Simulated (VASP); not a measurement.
# In4Te3 in VASP: a series of runs

One slab, In4Te3, is run at these levels: PBE; tasks: work function.

Everything below comes from runs of VASP 6.6.1. Logs are shortened: lines on timing, memory, paths and dates and some standing lists are left out, and cuts for length are marked.

**1. The structure**

The cell holds a slab with vacuum, 7 atoms: a = 3.610 Å, b = 3.610 Å, c = 25.830 Å, α = 90.00°, β = 90.00°, γ = 90.00°.

**2. Work function, PBE**

Input file INCAR:

```
PREC = Accurate
ENCUT = 520
EDIFF = 1E-7
ISMEAR = -1
SIGMA = 0.05
LREAL = F
LASPH = T
NELM = 60
ALGO = Normal
ISIF = 2
LWAVE = F
LCHARG = F
LDIPOL = T
IDIPOL = 3
DIPOL = 0.5 0.5 0.500
GGA = PE
EFIELD = 0.1
LVHAR = T
LVACPOTAV = T
```

Input file KPOINTS:

```
Automatic mesh
0
Gamma
  7 7 1
```

Input file POSCAR:

```
In4Te3
1.0
    3.6100000000      0.0000000000      0.0000000000
    0.0000000000      3.6100000000      0.0000000000
    0.0000000000      0.0000000000     25.8300000000
In Te
4 3
Direct
    0.0000000000      0.0000000000      0.2903600465
    0.0000000000      0.0000000000      0.4301200155
    0.0000000000      0.0000000000      0.5698799845
    0.0000000000      0.0000000000      0.7096399535
    0.5000000000      0.5000000000      0.3602400310
    0.5000000000      0.5000000000      0.5000000000
    0.5000000000      0.5000000000      0.6397599690
```

Potentials or basis: VASP PAW PBE potentials, release 64 (In_d, Te).

Launch:

```bash
cat potpaw_PBE.64/In_d/POTCAR potpaw_PBE.64/Te/POTCAR > POTCAR
mpirun -np 1 vasp_std > vasp.out
```

OUTCAR:

```text
PREC = Accurate
   ENCUT = 520
   EDIFF = 1E-7
   ISMEAR = -1
   LREAL = F
   LASPH = T
   NELM = 60
   ISIF = 2
   GGA = PE

 ion  position               nearest neighbor table
   1  0.000  0.000  0.290-   5 3.13   5 3.13   5 3.13   5 3.13   2 3.61
   2  0.000  0.000  0.430-   5 3.13   6 3.13   5 3.13   6 3.13   5 3.13   6 3.13   5 3.13   6 3.13
                             3 3.61   1 3.61
   3  0.000  0.000  0.570-   6 3.13   7 3.13   6 3.13   7 3.13   6 3.13   7 3.13   6 3.13   7 3.13
                             2 3.61   4 3.61
   4  0.000  0.000  0.710-   7 3.13   7 3.13   7 3.13   7 3.13   3 3.61
   5  0.500  0.500  0.360-   2 3.13   2 3.13   2 3.13   2 3.13   1 3.13   1 3.13   1 3.13   1 3.13
                             6 3.61
   6  0.500  0.500  0.500-   2 3.13   3 3.13   2 3.13   3 3.13   2 3.13   3 3.13   2 3.13   3 3.13
                             5 3.61   7 3.61
   7  0.500  0.500  0.640-   3 3.13   3 3.13   3 3.13   3 3.13   4 3.13   4 3.13   4 3.13   4 3.13
                             6 3.61

  LATTYP: Found a simple tetragonal cell.
 ALAT       =     3.6100000000
 C/A-ratio  =     7.1551246537

  Lattice vectors:

 A1 = (   3.6100000000,   0.0000000000,   0.0000000000)
 A2 = (   0.0000000000,   3.6100000000,   0.0000000000)
 A3 = (   0.0000000000,   0.0000000000,  25.8300000000)

Analysis of symmetry for initial positions (statically):
=====================================================================
 Subroutine PRICEL returns:
 Original cell was already a primitive cell.

 Routine SETGRP: Setting up the symmetry group for a
 simple tetragonal supercell.

 Subroutine GETGRP returns: Found 16 space group operations
 (whereof 16 operations were pure point group operations)
 out of a pool of 16 trial point group operations.

The static configuration has the point symmetry D_4h.

Analysis of symmetry for dynamics (positions and initial velocities):
=====================================================================
 An external electric field (EFIELD) may reduce the allowed symmetry operations
 Subroutine PRICEL returns:
 Original cell was already a primitive cell.

 Routine SETGRP: Setting up the symmetry group for a
 simple tetragonal supercell.

 Subroutine GETGRP returns: Found  8 space group operations
 (whereof  8 operations were pure point group operations)
 out of a pool of 16 trial point group operations.

The dynamic configuration has the point symmetry C_4v.

 Subroutine INISYM returns: Found  8 space group operations
 (whereof  8 operations are pure point group operations),
[... 100 lines left out ...]
   TEBEG  =    0.0;   TEEND  =   0.0 temperature during run
   PSTRESS=    0.0 pullay stress
   NELECT =      70.0000    total number of electrons
   NUPDOWN=      -1.0000    fix difference up-down
   EMIN   =  10.00;   EMAX   =-10.00  energy-range for DOS
   EFERMI =   0.00;   METHOD = LEGACY
   ISMEAR =    -1;   SIGMA  =   0.05  broadening in eV -4-tet -1-fermi 0-gaus
   EFERMI_NEDOS =   21; number of points for ismear=-14 and -15
   IALGO  =     38    algorithm
   IMIX   =      4    mixing-type and parameters
     AMIX     =   0.40;   BMIX     =  1.00
     AMIX_MAG =   1.60;   BMIX_MAG =  1.00
  volume/ion in A,a.u.               =      48.09       324.52
  Fermi-wavevector in a.u.,A,eV,Ry     =   0.969902  1.832849 12.799138  0.940710
  Thomas-Fermi vector in A             =   2.099993
   LORBIT       =      0    0 simple, 1 ext, 2 COOP (PROOUT), +10 PAW based schemes
   GGA     = PE    functional components
   LHFCALC =     F    Hartree Fock is set to
   AEXX    =    0.0000 exact exchange contribution
   IVDW    =     0    specifies the selected vdW correction
   LEPSILON=     F    determine dielectric tensor
   LRPA    =     F    only Hartree local field effects (RPA)
 non-spin polarized calculation
  energy-cutoff  :      520.00
  volume of cell :      336.62
 maximum number of plane-waves:      9100
 NGX is ok and might be reduce to    28
   NGX = 13   NGY = 13   NGZ = 97

 dipolmoment           0.000000      0.000000     -0.251096 electrons x Angstroem

 number of electron      69.9999962 magnetization

 dipolmoment           0.000000      0.000000      0.100705 electrons x Angstroem

 Free energy of the ion-electron system (eV)
  ---------------------------------------------------
  ext. energy  EPLUGINS =         0.00000000
  ---------------------------------------------------
  free energy    TOTEN  =       -18.84277721 eV

  energy without entropy =      -18.81059863  energy(sigma->0) =      -18.82668792

 E-fermi :   2.6281     XC(G=0):  -6.0225

 val. band max:        2.5463830165   @ k =   0.4286   0.0000   0.0000
 cond. band min:       2.6799431840   @ k =   0.2857   0.0000   0.0000
 fundamental gap:      0.1335601675
 Fermi energy:         2.6280663943

 k-point     1 :       0.0000    0.0000    0.0000
  band No.  band energies     occupation
      1     -12.2441      2.00000
      2     -12.2362      2.00000
      3     -12.2076      2.00000
      4     -12.1357      2.00000
      5     -12.1217      2.00000
      6     -12.1217      2.00000
[... 439 lines left out ...]
     41       3.9426      0.00000
     42       4.3874      0.00000

------------------------ aborting loop because EDIFF is reached ----------------------------------------

  FORCE on cell =-STRESS in cart. coord.  units (eV):
  Direction    XX          YY          ZZ          XY          YZ          ZX
  --------------------------------------------------------------------------------------
  -------------------------------------------------------------------------------------
  Total       11.5456542     11.5456542     11.2469079      0.0000000      0.0000000      0.0000000
  in kB       54.9528623     54.9528623     53.5309453      0.0000000      0.0000000      0.0000000
  external PRESSURE =      54.4788899 kB  Pullay stress =       0.0000000 kB

 VOLUME and BASIS-vectors are now :
 -----------------------------------------------------------------------------
  energy-cutoff  :      520.00
  volume of cell :      336.62
      direct lattice vectors                 reciprocal lattice vectors
     3.610000000  0.000000000  0.000000000     0.277008310  0.000000000  0.000000000
     0.000000000  3.610000000  0.000000000     0.000000000  0.277008310  0.000000000
     0.000000000  0.000000000 25.830000000     0.000000000  0.000000000  0.038714673

 POSITION                                       TOTAL-FORCE (eV/Angst)
 -----------------------------------------------------------------------------------
      0.00000      0.00000      7.50000        -0.000000      0.000000     -0.805416
      0.00000      0.00000     11.11000        -0.000000     -0.000000      0.055130
      0.00000      0.00000     14.72000        -0.000000     -0.000000     -0.059200
      0.00000      0.00000     18.33000         0.000000     -0.000000      0.789658
      1.80500      1.80500      9.30500         0.000000      0.000000     -0.387315
      1.80500      1.80500     12.91500        -0.000000     -0.000000     -0.002869
      1.80500      1.80500     16.52500        -0.000000     -0.000000      0.410013
 -----------------------------------------------------------------------------------
    total drift:                               -0.000000     -0.000000      0.000003

  FREE ENERGIE OF THE ION-ELECTRON SYSTEM (eV)
  ---------------------------------------------------
  free  energy   TOTEN  =       -18.8427772056 eV

  energy  without entropy=      -18.8105986306  energy(sigma->0) =      -18.82668792

 vacuum level on the upper side and lower side of the slab         6.327         7.115
```

stdout:

```text
POSCAR found type information on POSCAR InTe
 POSCAR found :  2 types and       7 ions
 scaLAPACK will be used
 LDA part: xc-table for (Slater+PW92), standard interpolation
 POSCAR, INCAR and KPOINTS ok, starting setup
 FFT: planning ... GRIDC
 FFT: planning ... GRID_SOFT
 FFT: planning ... GRID
 WAVECAR not read
 entering main loop
 -----------------------------------------------------------------------------
|                                                                             |
|           W    W    AA    RRRRR   N    N  II  N    N   GGGG   !!!           |
|           W    W   A  A   R    R  NN   N  II  NN   N  G    G  !!!           |
|           W    W  A    A  R    R  N N  N  II  N N  N  G       !!!           |
|           W WW W  AAAAAA  RRRRR   N  N N  II  N  N N  G  GGG   !            |
|           WW  WW  A    A  R   R   N   NN  II  N   NN  G    G                |
|           W    W  A    A  R    R  N    N  II  N    N   GGGG   !!!           |
|                                                                             |
|     Did not find any points to average over, which means that no vacuum     |
|     field-free region was found. Please increase the size of  your cell     |
|     in the dimension of the dipole correction to obtain accurate            |
|     workfunction values.                                                    |
|                                                                             |
 -----------------------------------------------------------------------------
```

Wall time 5.8 min (1 thread of Intel Xeon Platinum 8259CL at 2.50GHz (Skylake/Cascade Lake), shared host); peak memory 0.45 GiB.

What came out:

```yaml
Free_energy: -18.8428 eV
Largest_force: 0.805 eV/Å
Band_gap_on_the_k_mesh: none (metal or under the smearing width)
Work_function_of_the_upper_face: 3.70 eV
Work_function_of_the_lower_face: 4.49 eV
```

Forces in eV/Å, atoms in the order of the input:
```
In   0.000  0.000 -0.805
In   0.000  0.000  0.055
In   0.000  0.000 -0.059
In   0.000  0.000  0.790
Te   0.000  0.000 -0.387
Te   0.000  0.000 -0.003
Te   0.000  0.000  0.410
```

The run has no spin-orbit coupling, so splittings on Te are missing.

**3. Work function, PBE**

INCAR, as its differences from that of step 2:

```diff
@@ -16,3 +16,3 @@
 GGA = PE
-EFIELD = 0.1
+EFIELD = 0.3
 LVHAR = T
```

KPOINTS is that of step 2.

POSCAR is that of step 2.

Potentials or basis: VASP PAW PBE potentials, release 64 (In_d, Te).

Launch:

```bash
cat potpaw_PBE.64/In_d/POTCAR potpaw_PBE.64/Te/POTCAR > POTCAR
mpirun -np 1 vasp_std > vasp.out
```

OUTCAR:

```text
PREC = Accurate
   ENCUT = 520
   EDIFF = 1E-7
   ISMEAR = -1
   LREAL = F
   LASPH = T
   NELM = 60
   ISIF = 2
   GGA = PE

 ion  position               nearest neighbor table
   1  0.000  0.000  0.290-   5 3.13   5 3.13   5 3.13   5 3.13   2 3.61
   2  0.000  0.000  0.430-   5 3.13   6 3.13   5 3.13   6 3.13   5 3.13   6 3.13   5 3.13   6 3.13
                             3 3.61   1 3.61
   3  0.000  0.000  0.570-   6 3.13   7 3.13   6 3.13   7 3.13   6 3.13   7 3.13   6 3.13   7 3.13
                             2 3.61   4 3.61
[... 656 lines left out ...]
  Total       11.5701757     11.5701757     11.2443994      0.0000000      0.0000000      0.0000000
  in kB       55.0695750     55.0695750     53.5190054      0.0000000      0.0000000      0.0000000
  external PRESSURE =      54.5527185 kB  Pullay stress =       0.0000000 kB

 VOLUME and BASIS-vectors are now :
 -----------------------------------------------------------------------------
  energy-cutoff  :      520.00
  volume of cell :      336.62
      direct lattice vectors                 reciprocal lattice vectors
     3.610000000  0.000000000  0.000000000     0.277008310  0.000000000  0.000000000
     0.000000000  3.610000000  0.000000000     0.000000000  0.277008310  0.000000000
     0.000000000  0.000000000 25.830000000     0.000000000  0.000000000  0.038714673

 POSITION                                       TOTAL-FORCE (eV/Angst)
 -----------------------------------------------------------------------------------
      0.00000      0.00000      7.50000         0.000000      0.000000     -0.823836
      0.00000      0.00000     11.11000         0.000000      0.000000      0.050345
      0.00000      0.00000     14.72000         0.000000     -0.000000     -0.062855
      0.00000      0.00000     18.33000        -0.000000      0.000000      0.776380
      1.80500      1.80500      9.30500         0.000000      0.000000     -0.363727
      1.80500      1.80500     12.91500         0.000000      0.000000     -0.008663
      1.80500      1.80500     16.52500         0.000000      0.000000      0.432356
 -----------------------------------------------------------------------------------
    total drift:                               -0.000000     -0.000000      0.000040

  FREE ENERGIE OF THE ION-ELECTRON SYSTEM (eV)
  ---------------------------------------------------
  free  energy   TOTEN  =       -18.8830555713 eV

  energy  without entropy=      -18.8508402251  energy(sigma->0) =      -18.86694790
```

OSZICAR:

```text
N       E                     dE             d eps       ncg     rms          rms(c)
DAV:   1     0.651193472437E+03    0.65119E+03   -0.31045E+04   872   0.163E+03
DAV:   2     0.637405103969E+02   -0.58745E+03   -0.57768E+03   900   0.409E+02
DAV:   3    -0.161822401417E+02   -0.79923E+02   -0.78485E+02  1012   0.187E+02
DAV:   4    -0.208847827453E+02   -0.47025E+01   -0.46663E+01  1128   0.444E+01
[... 39 lines left out ...]
DAV:  44    -0.188830633914E+02    0.21742E-05   -0.11449E-05  1020   0.276E-02    0.559E-02
DAV:  45    -0.188830611407E+02    0.22507E-05   -0.13082E-06  1032   0.751E-03    0.497E-02
DAV:  46    -0.188830577335E+02    0.34072E-05   -0.27464E-06  1134   0.164E-02    0.417E-02
DAV:  47    -0.188830556527E+02    0.20808E-05   -0.28444E-06   910   0.109E-02    0.259E-02
DAV:  48    -0.188830555713E+02    0.81382E-07   -0.56573E-07   820   0.429E-03
   1 F= -.18883056E+02 E0= -.18866948E+02  d E =-.322153E-01
```

stdout:

```text
POSCAR found type information on POSCAR InTe
 POSCAR found :  2 types and       7 ions
 scaLAPACK will be used
 LDA part: xc-table for (Slater+PW92), standard interpolation
 POSCAR, INCAR and KPOINTS ok, starting setup
 FFT: planning ... GRIDC
[... 28 lines left out ...]
|                                                                             |
|     Did not find any points to average over, which means that no vacuum     |
|     field-free region was found. Please increase the size of  your cell     |
|     in the dimension of the dipole correction to obtain accurate            |
|     workfunction values.                                                    |
|                                                                             |
 -----------------------------------------------------------------------------
```

Wall time 11 min (1 thread of Intel Xeon Platinum 8259CL at 2.50GHz (Skylake/Cascade Lake), shared host); peak memory 0.45 GiB.

Results:

```
Free energy            : -18.8831 eV
Largest force          : 0.824 eV/Å
Band gap on the k mesh : none (metal or under the smearing width)
```

Forces on the atoms (eV/Å):
```
In   0.000  0.000 -0.824
In   0.000  0.000  0.050
In   0.000  0.000 -0.063
In   0.000  0.000  0.776
Te   0.000  0.000 -0.364
Te   0.000  0.000 -0.009
Te   0.000  0.000  0.432
```

Levels at points of the mesh, in eV from the Fermi level:
```
           k point  band 32  band 33  band 34  band 35  band 36  band 37  band 38  band 39
(0.00, 0.00, 0.00)    -1.08    -0.43    -0.39    -0.39     0.40     1.38     2.86     3.31
```

Spin-orbit coupling is left out, which matters for the levels of Te.
